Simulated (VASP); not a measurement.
# NaHg3 (Fm-3m) in VASP: settings compared, part 2 of 2

VASP 6.6.1. The steps go on from the part before.

## Step 3: Single point, PBEsol (strained and moved within the space group)

INCAR reads:

```
SYSTEM = NaHg3
  PREC = Accurate
  ENCUT = 520
  EDIFF = 1E-6
  ISMEAR = 0
  SIGMA = 0.1
  LREAL = .FALSE.
  LASPH = .TRUE.
  NELM = 100
  ALGO = Fast
  ISIF = 2
  LWAVE = .FALSE.
  LCHARG = .FALSE.
  GGA = PS
  NBANDS = 30
```

KPOINTS reads:

```
regular mesh
0
G
  10 10 10
  0 0 0
```

POSCAR reads:

```
NaHg3
1.0
    0.0000000000      3.7005448656      3.7005448656
    3.7005448656      0.0000000000      3.7005448656
    3.7005448656      3.7005448656      0.0000000000
Na Hg
1 3
Direct
    0.0000000000      0.0000000000      0.0000000000
    0.2500000000      0.2500000000      0.2500000000
    0.7500000000      0.7500000000      0.7500000000
    0.5000000000      0.5000000000      0.5000000000
```

Potentials or basis: VASP PAW PBE potentials, release 64 (Na_pv, Hg).

Launch:

```bash
$ cat potpaw_PBE.64/Na_pv/POTCAR potpaw_PBE.64/Hg/POTCAR > POTCAR
$ mpirun -np 1 vasp_std > vasp.out
```

OUTCAR:

```text
SYSTEM = NaHg3
   PREC = Accurate
   ENCUT = 520
   EDIFF = 1E-6
   ISMEAR = 0
   LREAL = .FALSE.
   LASPH = .TRUE.
   NELM = 100
   ISIF = 2
   GGA = PS

 ion  position               nearest neighbor table
   1  0.000  0.000  0.000-   3 3.20   3 3.20   3 3.20   2 3.20   3 3.20   2 3.20   2 3.20   2 3.20

   2  0.250  0.250  0.250-   1 3.20   1 3.20   1 3.20   1 3.20   4 3.20   4 3.20   4 3.20   4 3.20
                             3 3.70   3 3.70   3 3.70   3 3.70   3 3.70   3 3.70
   3  0.750  0.750  0.750-   4 3.20   4 3.20   4 3.20   1 3.20   4 3.20   1 3.20   1 3.20   1 3.20
                             2 3.70   2 3.70   2 3.70   2 3.70   2 3.70   2 3.70
   4  0.500  0.500  0.500-   2 3.20   2 3.20   2 3.20   2 3.20   3 3.20   3 3.20   3 3.20   3 3.20

  LATTYP: Found a face centered cubic cell.
 ALAT       =     7.4010897312

  Lattice vectors:

 A1 = (   0.0000000000,   3.7005448656,   3.7005448656)
 A2 = (   3.7005448656,   0.0000000000,   3.7005448656)
 A3 = (   3.7005448656,   3.7005448656,   0.0000000000)

Analysis of symmetry for initial positions (statically):
=====================================================================
 Subroutine PRICEL returns:
 Original cell was already a primitive cell.

 Routine SETGRP: Setting up the symmetry group for a
 face centered cubic supercell.

 Subroutine GETGRP returns: Found 48 space group operations
 (whereof 48 operations were pure point group operations)
 out of a pool of 48 trial point group operations.

The static configuration has the point symmetry O_h .

Analysis of symmetry for dynamics (positions and initial velocities):
=====================================================================
 Subroutine PRICEL returns:
 Original cell was already a primitive cell.

 Routine SETGRP: Setting up the symmetry group for a
 face centered cubic supercell.

 Subroutine GETGRP returns: Found 48 space group operations
 (whereof 48 operations were pure point group operations)
 out of a pool of 48 trial point group operations.

The dynamic configuration has the point symmetry O_h .

 Subroutine INISYM returns: Found 48 space group operations
 (whereof 48 operations are pure point group operations),
 and found     1 'primitive' translations

[... 122 lines left out ...]
   LORBIT       =      0    0 simple, 1 ext, 2 COOP (PROOUT), +10 PAW based schemes
   GGA     = PS    functional components
   LHFCALC =     F    Hartree Fock is set to
   AEXX    =    0.0000 exact exchange contribution
   IVDW    =     0    specifies the selected vdW correction
   LEPSILON=     F    determine dielectric tensor
   LRPA    =     F    only Hartree local field effects (RPA)
 non-spin polarized calculation
 RMM-DIIS sequential band-by-band and
 Gauss-broadening in eV      SIGMA  =   0.10
  energy-cutoff  :      520.00
  volume of cell :      101.35
 maximum number of plane-waves:      2764
   NGX = 19   NGY = 19   NGZ = 19

 number of electron      43.0000006 magnetization

 Free energy of the ion-electron system (eV)
  ---------------------------------------------------
  ext. energy  EPLUGINS =         0.00000000
  ---------------------------------------------------
  free energy    TOTEN  =        -3.86945230 eV

  energy without entropy =       -3.86429416  energy(sigma->0) =       -3.86687323

 E-fermi :   1.9235     XC(G=0):  -9.8813

 val. band max:        1.8806411681   @ k =   0.3000   0.3000   0.0000
 cond. band min:       1.9585714231   @ k =  -0.4000   0.3000   0.0000
 fundamental gap:      0.0779302550
 Fermi energy:         1.9235365210

 k-point     1 :       0.0000    0.0000    0.0000
  band No.  band energies     occupation
      1     -22.3866      2.00000
      2     -22.3866      2.00000
      3     -22.3866      2.00000
      4      -6.0170      2.00000
      5      -5.4622      2.00000
      6      -5.4622      2.00000
[... 781 lines left out ...]
     29      10.2568      0.00000
     30      10.5108      0.00000

 [... further k-points ...]

------------------------ aborting loop because EDIFF is reached ----------------------------------------

  FORCE on cell =-STRESS in cart. coord.  units (eV):
  Direction    XX          YY          ZZ          XY          YZ          ZX
  --------------------------------------------------------------------------------------
  -------------------------------------------------------------------------------------
  Total       -1.3226829     -1.3226829     -1.3226829     -0.0000000      0.0000000      0.0000000
  in kB      -20.9092903    -20.9092903    -20.9092903     -0.0000000      0.0000000      0.0000000
  external PRESSURE =     -20.9092903 kB  Pullay stress =       0.0000000 kB

 VOLUME and BASIS-vectors are now :
 -----------------------------------------------------------------------------
  energy-cutoff  :      520.00
  volume of cell :      101.35
      direct lattice vectors                 reciprocal lattice vectors
     0.000000000  3.700544866  3.700544866    -0.135115238  0.135115238  0.135115238
     3.700544866  0.000000000  3.700544866     0.135115238 -0.135115238  0.135115238
     3.700544866  3.700544866  0.000000000     0.135115238  0.135115238 -0.135115238

 POSITION                                       TOTAL-FORCE (eV/Angst)
 -----------------------------------------------------------------------------------
      0.00000      0.00000      0.00000         0.000000      0.000000      0.000000
      1.85027      1.85027      1.85027        -0.000000     -0.000000     -0.000000
      5.55082      5.55082      5.55082         0.000000      0.000000     -0.000000
      3.70054      3.70054      3.70054         0.000000      0.000000      0.000000
 -----------------------------------------------------------------------------------
    total drift:                               -0.000000      0.000000      0.000000

  FREE ENERGIE OF THE ION-ELECTRON SYSTEM (eV)
  ---------------------------------------------------
  free  energy   TOTEN  =        -3.8694523037 eV

  energy  without entropy=       -3.8642941580  energy(sigma->0) =       -3.86687323
```

OSZICAR:

```text
N       E                     dE             d eps       ncg     rms          rms(c)
DAV:   1     0.386558804455E+03    0.38656E+03   -0.20921E+04  2868   0.145E+03
DAV:   2     0.138353002389E+02   -0.37272E+03   -0.35556E+03  2874   0.406E+02
DAV:   3    -0.388265424383E+01   -0.17718E+02   -0.17486E+02  3270   0.947E+01
DAV:   4    -0.408375436498E+01   -0.20110E+00   -0.20096E+00  3006   0.936E+00
DAV:   5    -0.408563611019E+01   -0.18817E-02   -0.18817E-02  3198   0.887E-01    0.372E+00
RMM:   6    -0.388339806735E+01    0.20224E+00   -0.52348E-01  2847   0.469E+00    0.318E+00
RMM:   7    -0.387147170013E+01    0.11926E-01   -0.55934E-02  3143   0.110E+00    0.193E+00
RMM:   8    -0.386947721670E+01    0.19945E-02   -0.57375E-03  3238   0.750E-01    0.111E-01
RMM:   9    -0.386942580136E+01    0.51415E-04   -0.12877E-03  3392   0.267E-01    0.388E-02
RMM:  10    -0.386945047148E+01   -0.24670E-04   -0.14769E-04  3374   0.114E-01    0.175E-02
RMM:  11    -0.386945198882E+01   -0.15173E-05   -0.29198E-05  3838   0.539E-02    0.263E-03
RMM:  12    -0.386945230370E+01   -0.31488E-06   -0.73272E-06  3162   0.230E-02
   1 F= -.38694523E+01 E0= -.38668732E+01  d E =-.515815E-02
```

Run time: 49 s. Hardware: 1 thread of Intel Xeon 6975P-C (Granite Rapids), shared host; peak memory 0.31 GiB.

Results:

| Property | Result |
| --- | --- |
| Free energy | -3.8695 eV |
| Pressure | -2.1 GPa |
| Band gap on the k mesh | none (metal or under the smearing width) |

Levels at points of the mesh, in eV from the Fermi level:
| k point | band 17 | band 18 | band 19 | band 20 | band 21 | band 22 | band 23 | band 24 | band 25 | band 26 |
| --- | --- | --- | --- | --- | --- | --- | --- | --- | --- | --- |
| (0.00, 0.00, 0.00) | -6.20 | -6.20 | -6.20 | -1.08 | 0.80 | 2.43 | 2.43 | 2.43 | 3.45 | 3.45 |
| (0.50, 0.00, 0.00) | -6.08 | -6.08 | -5.13 | -5.09 | -0.63 | 1.46 | 1.46 | 2.22 | 3.05 | 3.05 |
| (0.50, 0.50, 0.00) | -6.02 | -6.02 | -4.72 | -4.25 | -2.19 | -0.75 | -0.75 | 1.70 | 7.29 | 7.29 |

Caveat: the PAW data sets were made with another functional, which shifts forces and pressure a little. The run has no spin-orbit coupling, so splittings on Hg are missing.

## Step 4: Single point, PBEsol (strained and moved within the space group)

INCAR reads:

```
SYSTEM = NaHg3
PREC     = Accurate       ! precision mode
ENCUT    = 520            ! plane-wave cutoff, eV
EDIFF    = 1E-6           ! SCF threshold, eV
ISMEAR   = 0              ! smearing method
SIGMA    = 0.1            ! smearing width, eV
LREAL    = .FALSE.        ! projectors in reciprocal space
LASPH    = .TRUE.         ! aspherical terms in the spheres
NELM     = 100            ! most SCF steps
ALGO     = Fast           ! electronic algorithm
ISIF     = 2              ! what is computed and relaxed
LWAVE    = .FALSE.        ! write WAVECAR
LCHARG   = .FALSE.        ! write CHGCAR
GGA      = PS             ! functional
NBANDS   = 30             ! bands
```

KPOINTS is that of step 3.

POSCAR reads:

```
NaHg3
1.0
    0.0000000000      3.6685104292      3.6685104292
    3.6685104292      0.0000000000      3.6685104292
    3.6685104292      3.6685104292      0.0000000000
Na Hg
1 3
Direct
    0.0000000000      0.0000000000      0.0000000000
    0.2500000000      0.2500000000      0.2500000000
    0.7500000000      0.7500000000      0.7500000000
    0.5000000000      0.5000000000      0.5000000000
```

Launch:

```bash
$ cat potpaw_PBE.64/Na_pv/POTCAR potpaw_PBE.64/Hg/POTCAR > POTCAR
$ mpirun -np 1 vasp_std > vasp.out
```

Wall time 50 s (1 thread of Intel Xeon 6975P-C (Granite Rapids), shared host); peak memory 0.3 GiB.

It converged, with:

```yaml
Free_energy: -3.8985 eV
Pressure: -1.6 GPa
Band_gap_on_the_k_mesh: none (metal or under the smearing width)
```

Levels at points of the mesh, in eV from the Fermi level:
```
           k point  band 19  band 20  band 21  band 22  band 23  band 24
(0.00, 0.00, 0.00)    -6.21    -0.99     0.93     2.46     2.46     2.46
(0.50, 0.00, 0.00)    -5.17    -5.15    -0.53     1.47     1.47     2.30
(0.50, 0.50, 0.00)    -4.75    -4.29    -2.13    -0.80    -0.80     1.79
```

Caveat: the PAW data sets were made with another functional, which shifts forces and pressure a little. The run has no spin-orbit coupling, so splittings on Hg are missing.
